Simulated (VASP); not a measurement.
# SiGe (P6_3mc) in VASP: further runs

Runs on SiGe. Level: PBE. Tasks: single point.

All numbers are computed with VASP 6.6.1; they aren't measurements. Logs are shortened: lines on timing, memory, paths and dates and some standing lists are left out, and cuts for length are marked.

## 1. The structure

The structure is hexagonal, space group P6_3mc (No. 186). The conventional cell has a = 3.904 Å, b = 3.904 Å, c = 6.451 Å, α = 90.00°, β = 90.00°, γ = 120.00°. Ge (site symmetry 3m) has 4 Si at 2.40 to 2.41 Å as nearest neighbours. Around Si (site symmetry 3m) lie 4 Ge at 2.40 to 2.41 Å.

The cell comes from a database or a generator and needn't be the stable form of this composition.

## 2. Single point, PBE

Input file INCAR:

```
  PREC = Accurate
  ENCUT = 460
  EDIFF = 1E-6
  ISMEAR = 1
  SIGMA = 0.2
  LREAL = False
  LASPH = True
  NELM = 100
  ALGO = Normal
  ISIF = 2
  LWAVE = False
  LCHARG = False
  GGA = PE
  NBANDS = 26
  ADDGRID = False
```

Input file KPOINTS:

```
Automatic mesh
0
Gamma
  14 14 8
```

Input file POSCAR:

```
SiGe
1.0
    3.9044512986      0.0000000000      0.0000000000
   -1.9522256493      3.3813540124      0.0000000000
    0.0000000000      0.0000000000      6.4507830000
Ge Si
2 2
Direct
    0.3333333333      0.6666666667      0.0003920000
    0.6666666667      0.3333333333      0.5003920000
    0.3333333333      0.6666666667      0.3746070000
    0.6666666667      0.3333333333      0.8746070000
```

Potentials or basis: VASP PAW PBE potentials, release 64 (Ge_d, Si).

Started as:

```console
$ cat potpaw_PBE.64/Ge_d/POTCAR potpaw_PBE.64/Si/POTCAR > POTCAR
$ mpirun -np 1 vasp_std > vasp.out
```

OUTCAR:

```text
PREC = Accurate
   ENCUT = 460
   EDIFF = 1E-6
   ISMEAR = 1
   LREAL = False
   LASPH = True
   NELM = 100
   ISIF = 2
   GGA = PE

 Found    120 irreducible k-points:

 Following reciprocal coordinates:
            Coordinates               Weight
  0.000000  0.000000  0.000000      1.000000
  0.071429 -0.000000  0.000000      6.000000
  0.142857  0.000000  0.000000      6.000000
  0.214286 -0.000000  0.000000      6.000000
  0.285714  0.000000  0.000000      6.000000
  0.357143 -0.000000  0.000000      6.000000
   k-points           NKPTS =    120   k-points in BZ     NKDIM =    120   number of bands    NBANDS=     26
   number of dos      NEDOS =    301   number of ions     NIONS =      4
   total plane-waves  NPLWV =  37632
   dimension x,y,z NGX =    28 NGY =   28 NGZ =   48
   dimension x,y,z NGXF=    56 NGYF=   56 NGZF=   96
   ions per type =               2   2
   NGX,Y,Z   is equivalent  to a cutoff of  11.92, 11.92, 12.37 a.u.
   NGXF,Y,Z  is equivalent  to a cutoff of  23.84, 23.84, 24.74 a.u.
 SYSTEM =  unknown system
   PREC   = accura    normal or accurate (medium, high low for compatibility)
   ISTART =      0    job   : 0-new  1-cont  2-samecut
   ICHARG =      2    charge: 1-file 2-atom 10-const
   ISPIN  =      1    spin polarized calculation?
   LNONCOLLINEAR =      F non collinear calculations
   LSORBIT =      F    spin-orbit coupling
   LASPH  =      T    aspherical Exc in radial PAW
   ENCUT  =  460.0 eV  33.81 Ry    5.81 a.u.   6.83  6.83 11.28*2*pi/ulx,y,z
   NELM   =    100;   NELMIN=  2; NELMDL= -5     # of ELM steps
   EDIFF  = 0.1E-05   stopping-criterion for ELM
   LREAL  =      F    real-space projection
   EDIFFG = 0.1E-04   stopping-criterion for IOM
   NSW    =      0    number of steps for IOM
   IBRION =     -1    ionic relax: 0-MD 1-quasi-New 2-CG
   NFREE  =      0    steps in history (QN), initial steepest desc. (CG)
   ISIF   =      2    stress and relaxation
   ISYM   =      2    0-nonsym 1-usesym 2-fastsym
   POTIM  = 0.5000    time-step for ionic-motion
   TEBEG  =    0.0;   TEEND  =   0.0 temperature during run
   PSTRESS=    0.0 pullay stress
   NELECT =      36.0000    total number of electrons
   NUPDOWN=      -1.0000    fix difference up-down
   EMIN   =  10.00;   EMAX   =-10.00  energy-range for DOS
   EFERMI =   0.00;   METHOD = LEGACY
   ISMEAR =     1;   SIGMA  =   0.20  broadening in eV -4-tet -1-fermi 0-gaus
   EFERMI_NEDOS =   21; number of points for ismear=-14 and -15
   IALGO  =     38    algorithm
   IMIX   =      4    mixing-type and parameters
     AMIX     =   0.40;   BMIX     =  1.00
     AMIX_MAG =   1.60;   BMIX_MAG =  1.00
  volume/ion in A,a.u.               =      21.29       143.68
  Fermi-wavevector in a.u.,A,eV,Ry     =   1.228631  2.321775 20.538443  1.509533
  Thomas-Fermi vector in A             =   2.363549
   LORBIT       =      0    0 simple, 1 ext, 2 COOP (PROOUT), +10 PAW based schemes
   GGA     = PE    functional components
   LHFCALC =     F    Hartree Fock is set to
   AEXX    =    0.0000 exact exchange contribution
   IVDW    =     0    specifies the selected vdW correction
   LEPSILON=     F    determine dielectric tensor
   LRPA    =     F    only Hartree local field effects (RPA)
 non-spin polarized calculation
 Methfessel and Paxton  Order N= 1 SIGMA  =   0.20
  energy-cutoff  :      460.00
  volume of cell :       85.17
 maximum number of plane-waves:      1922
 NGX is ok and might be reduce to    28
   NGX = 13   NGY = 13   NGZ = 23

 number of electron      35.9999974 magnetization

 Free energy of the ion-electron system (eV)
  ---------------------------------------------------
  ext. energy  EPLUGINS =         0.00000000
  ---------------------------------------------------
  free energy    TOTEN  =       -19.71574042 eV

  energy without entropy =      -19.71718495  energy(sigma->0) =      -19.71622193

 E-fermi :   5.9739     XC(G=0):  -9.6915

 val. band max:        5.6056426019   @ k =   0.0000   0.0000   0.0000
 cond. band min:       6.0613587354   @ k =   0.5000  -0.0000   0.0000
 fundamental gap:      0.4557161335
 Fermi energy:         5.9738800450

 k-point     1 :       0.0000    0.0000    0.0000
  band No.  band energies     occupation
      1     -18.9542      2.00000
      2     -18.9541      2.00000
      3     -18.9510      2.00000
      4     -18.9510      2.00000
      5     -18.9482      2.00000
      6     -18.9482      2.00000
[... 18 lines left out ...]
     25       9.9091     -0.00000
     26      12.1868      0.00000

 k-point     2 :       0.0714   -0.0000    0.0000
  band No.  band energies     occupation
      1     -18.9543      2.00000
      2     -18.9539      2.00000
      3     -18.9511      2.00000
      4     -18.9507      2.00000
      5     -18.9480      2.00000
      6     -18.9479      2.00000
[... 18 lines left out ...]
     25      10.1406      0.00000
     26      11.7170      0.00000

 k-point     3 :       0.1429    0.0000    0.0000
  band No.  band energies     occupation
      1     -18.9545      2.00000
      2     -18.9531      2.00000
      3     -18.9513      2.00000
      4     -18.9499      2.00000
      5     -18.9475      2.00000
      6     -18.9469      2.00000
[... 18 lines left out ...]
     25      10.7635      0.00000
     26      11.0018      0.00000

 k-point     4 :       0.2143   -0.0000    0.0000
  band No.  band energies     occupation
      1     -18.9552      2.00000
      2     -18.9523      2.00000
      3     -18.9514      2.00000
      4     -18.9489      2.00000
      5     -18.9465      2.00000
      6     -18.9456      2.00000
[... 18 lines left out ...]
     25      11.6061      0.00000
     26      11.6460      0.00000

 k-point     5 :       0.2857    0.0000    0.0000
  band No.  band energies     occupation
      1     -18.9562      2.00000
      2     -18.9524      2.00000
      3     -18.9507      2.00000
      4     -18.9480      2.00000
      5     -18.9452      2.00000
      6     -18.9443      2.00000
[... 18 lines left out ...]
     25      12.2921      0.00000
     26      12.5831      0.00000

 k-point     6 :       0.3571   -0.0000    0.0000
  band No.  band energies     occupation
      1     -18.9571      2.00000
      2     -18.9529      2.00000
      3     -18.9496      2.00000
      4     -18.9472      2.00000
      5     -18.9440      2.00000
      6     -18.9430      2.00000
[... 18 lines left out ...]
     25      12.3755      0.00000
     26      13.0689      0.00000

 [... further k-points ...]

------------------------ aborting loop because EDIFF is reached ----------------------------------------

  FORCE on cell =-STRESS in cart. coord.  units (eV):
  Direction    XX          YY          ZZ          XY          YZ          ZX
  --------------------------------------------------------------------------------------
  -------------------------------------------------------------------------------------
  Total        1.1221112      1.1221112      1.0874363      0.0000000      0.0000000      0.0000000
  in kB       21.1097639     21.1097639     20.4574409      0.0000000      0.0000000      0.0000000
  external PRESSURE =      20.8923229 kB  Pullay stress =       0.0000000 kB

 VOLUME and BASIS-vectors are now :
 -----------------------------------------------------------------------------
  energy-cutoff  :      460.00
  volume of cell :       85.17
      direct lattice vectors                 reciprocal lattice vectors
     3.904451299  0.000000000  0.000000000     0.256117934  0.147869758  0.000000000
    -1.952225649  3.381354012  0.000000000     0.000000000  0.295739516  0.000000000
     0.000000000  0.000000000  6.450783000     0.000000000  0.000000000  0.155019941

 POSITION                                       TOTAL-FORCE (eV/Angst)
 -----------------------------------------------------------------------------------
     -0.00000      2.25424      0.00253        -0.000000     -0.000000      0.015283
      1.95223      1.12712      3.22792         0.000000      0.000000      0.015283
     -0.00000      2.25424      2.41651         0.000000     -0.000000     -0.015283
      1.95223      1.12712      5.64190        -0.000000     -0.000000     -0.015283
 -----------------------------------------------------------------------------------
    total drift:                               -0.000000     -0.000000      0.000980

  FREE ENERGIE OF THE ION-ELECTRON SYSTEM (eV)
  ---------------------------------------------------
  free  energy   TOTEN  =       -19.7157404226 eV

  energy  without entropy=      -19.7171849462  energy(sigma->0) =      -19.71622193
```

It took 97 s on 1 thread of AMD EPYC 9R45 (Zen 5), shared host; peak memory 0.28 GiB.

These settings aren't checked as converged: the numbers below hold their error.

Results:

```
Free energy            : -19.7157 eV
Pressure               : 2.1 GPa
Largest force          : 0.015 eV/Å
Band gap on the k mesh : 0.46 eV, indirect (least direct gap 0.47 eV)
```

## 3. Single point, PBE

Edit INCAR of step 2 so:

```diff
@@ -4,3 +4,3 @@
   ISMEAR = 1
-  SIGMA = 0.2
+  SIGMA = 0.1
   LREAL = False
```

KPOINTS is that of step 2.

POSCAR is that of step 2.

Potentials or basis: VASP PAW PBE potentials, release 64 (Ge_d, Si).

Started as:

```console
$ cat potpaw_PBE.64/Ge_d/POTCAR potpaw_PBE.64/Si/POTCAR > POTCAR
$ mpirun -np 1 vasp_std > vasp.out
```

Run time: 97 s. Hardware: 1 thread of AMD EPYC 9R45 (Zen 5), shared host; peak memory 0.28 GiB.

These settings aren't checked as converged: the numbers below hold their error.

What came out:

| Property | Result |
| --- | --- |
| Free energy | -19.7164 eV |
| Pressure | 2.1 GPa |
| Largest force | 0.015 eV/Å |
| Band gap on the k mesh | 0.46 eV, indirect (least direct gap 0.47 eV) |

## 4. The reference run

An earlier run on the cell as given: functional PBEsol; potentials or basis VASP PAW PBE potentials, release 64 (Ge_d, Si); cutoff 520 eV; k mesh 8 × 8 × 4; occupations fermi-dirac, width 0.05 eV; no spin polarisation.

- Pressure: -0.3 GPa
- Largest force: 0.010 eV/Å
- Band gap on the k mesh: 0.35 eV, indirect (least direct gap 0.40 eV)
